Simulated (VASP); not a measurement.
A run of VASP 6.6.1 is set up as follows.

File INCAR:

```
SYSTEM = Si
ALGO = Normal
EDIFF = 1E-6
ENCUT = 520
GGA = PE
ISIF = 2
ISMEAR = -1
LASPH = .True.
LCHARG = .True.
LELF = .True.
LREAL = Auto
LVHAR = .True.
LWAVE = .False.
NBANDS = 46
NELM = 100
PREC = Accurate
SIGMA = 0.36
```

KPOINTS

```
k-points
0
Gamma
  2 2 2
  0 0 0
```

File POSCAR:

```
Si
1.0
    0.0000000000      5.6125070000      5.6125070000
    5.6125070000      0.0000000000      5.6125070000
    5.6125070000      5.6125070000      0.0000000000
Si
16
Direct
   -0.0364364802      0.0406235574     -0.0068596796
    0.1204898275      0.0232783674      0.1444719802
    0.0158128979     -0.0030734928      0.4894336880
    0.1281869225      0.0760533573      0.6210860851
   -0.0110734828      0.4412377570     -0.0746279693
    0.1315989450      0.6187074689      0.0786279643
   -0.0108774920      0.4309571462      0.4669125580
    0.1925699157      0.5180572603      0.5835538379
    0.5085071609     -0.0560890169      0.0063607938
    0.6196517884      0.2004451843      0.0205434042
    0.5808545094      0.0348240100      0.4073313405
    0.6698343539      0.1513316598      0.5839903630
    0.5967654027      0.5177454567     -0.0250957371
    0.6913488037      0.6186718342      0.1496835550
    0.6246940984      0.4701464069      0.5306363092
    0.4529793905      0.7929522404      0.6642575234
```

Potentials or basis: VASP PAW PBE potentials, release 64 (Si).

Run with:

```console
$ cat potpaw_PBE.64/Si/POTCAR > POTCAR
$ mpirun -np 1 vasp_std > vasp.out
```

Question: What does it give for the largest force?

Answer: 5.122 eV/Å.

Question: What does it give for the pressure?

Answer: -1.9 GPa.

Forces on the atoms (eV/Å):
```
Si  -2.951 -3.187 -2.091
Si   1.767  3.717  3.050
Si  -2.836 -1.202 -2.015
Si   1.509  2.969  1.636
Si   0.227  0.768 -0.535
Si   0.368 -0.165 -0.297
Si   0.204 -0.301  1.129
Si   0.067 -0.961  0.445
Si   0.702 -1.870  1.559
Si  -0.159  0.471 -1.856
Si   0.423 -0.769  1.961
Si  -0.578 -0.009 -2.970
Si   0.750 -1.050  0.807
Si  -0.117  1.039 -0.730
Si   1.463 -0.775  1.877
Si  -0.839  1.326 -1.972
```

Caveat: the k points lie up to 0.48 Å⁻¹ apart; forces of over 1 eV/Å act on the atoms, so gaps and moduli don't describe the material at rest.

Timing: the PBE single point behind this (16 atoms in its input) took 2.9 min of wall time on one MPI rank of Intel Xeon Platinum 8259CL (Skylake/Cascade Lake). The host was shared with other jobs, which can slow a run.
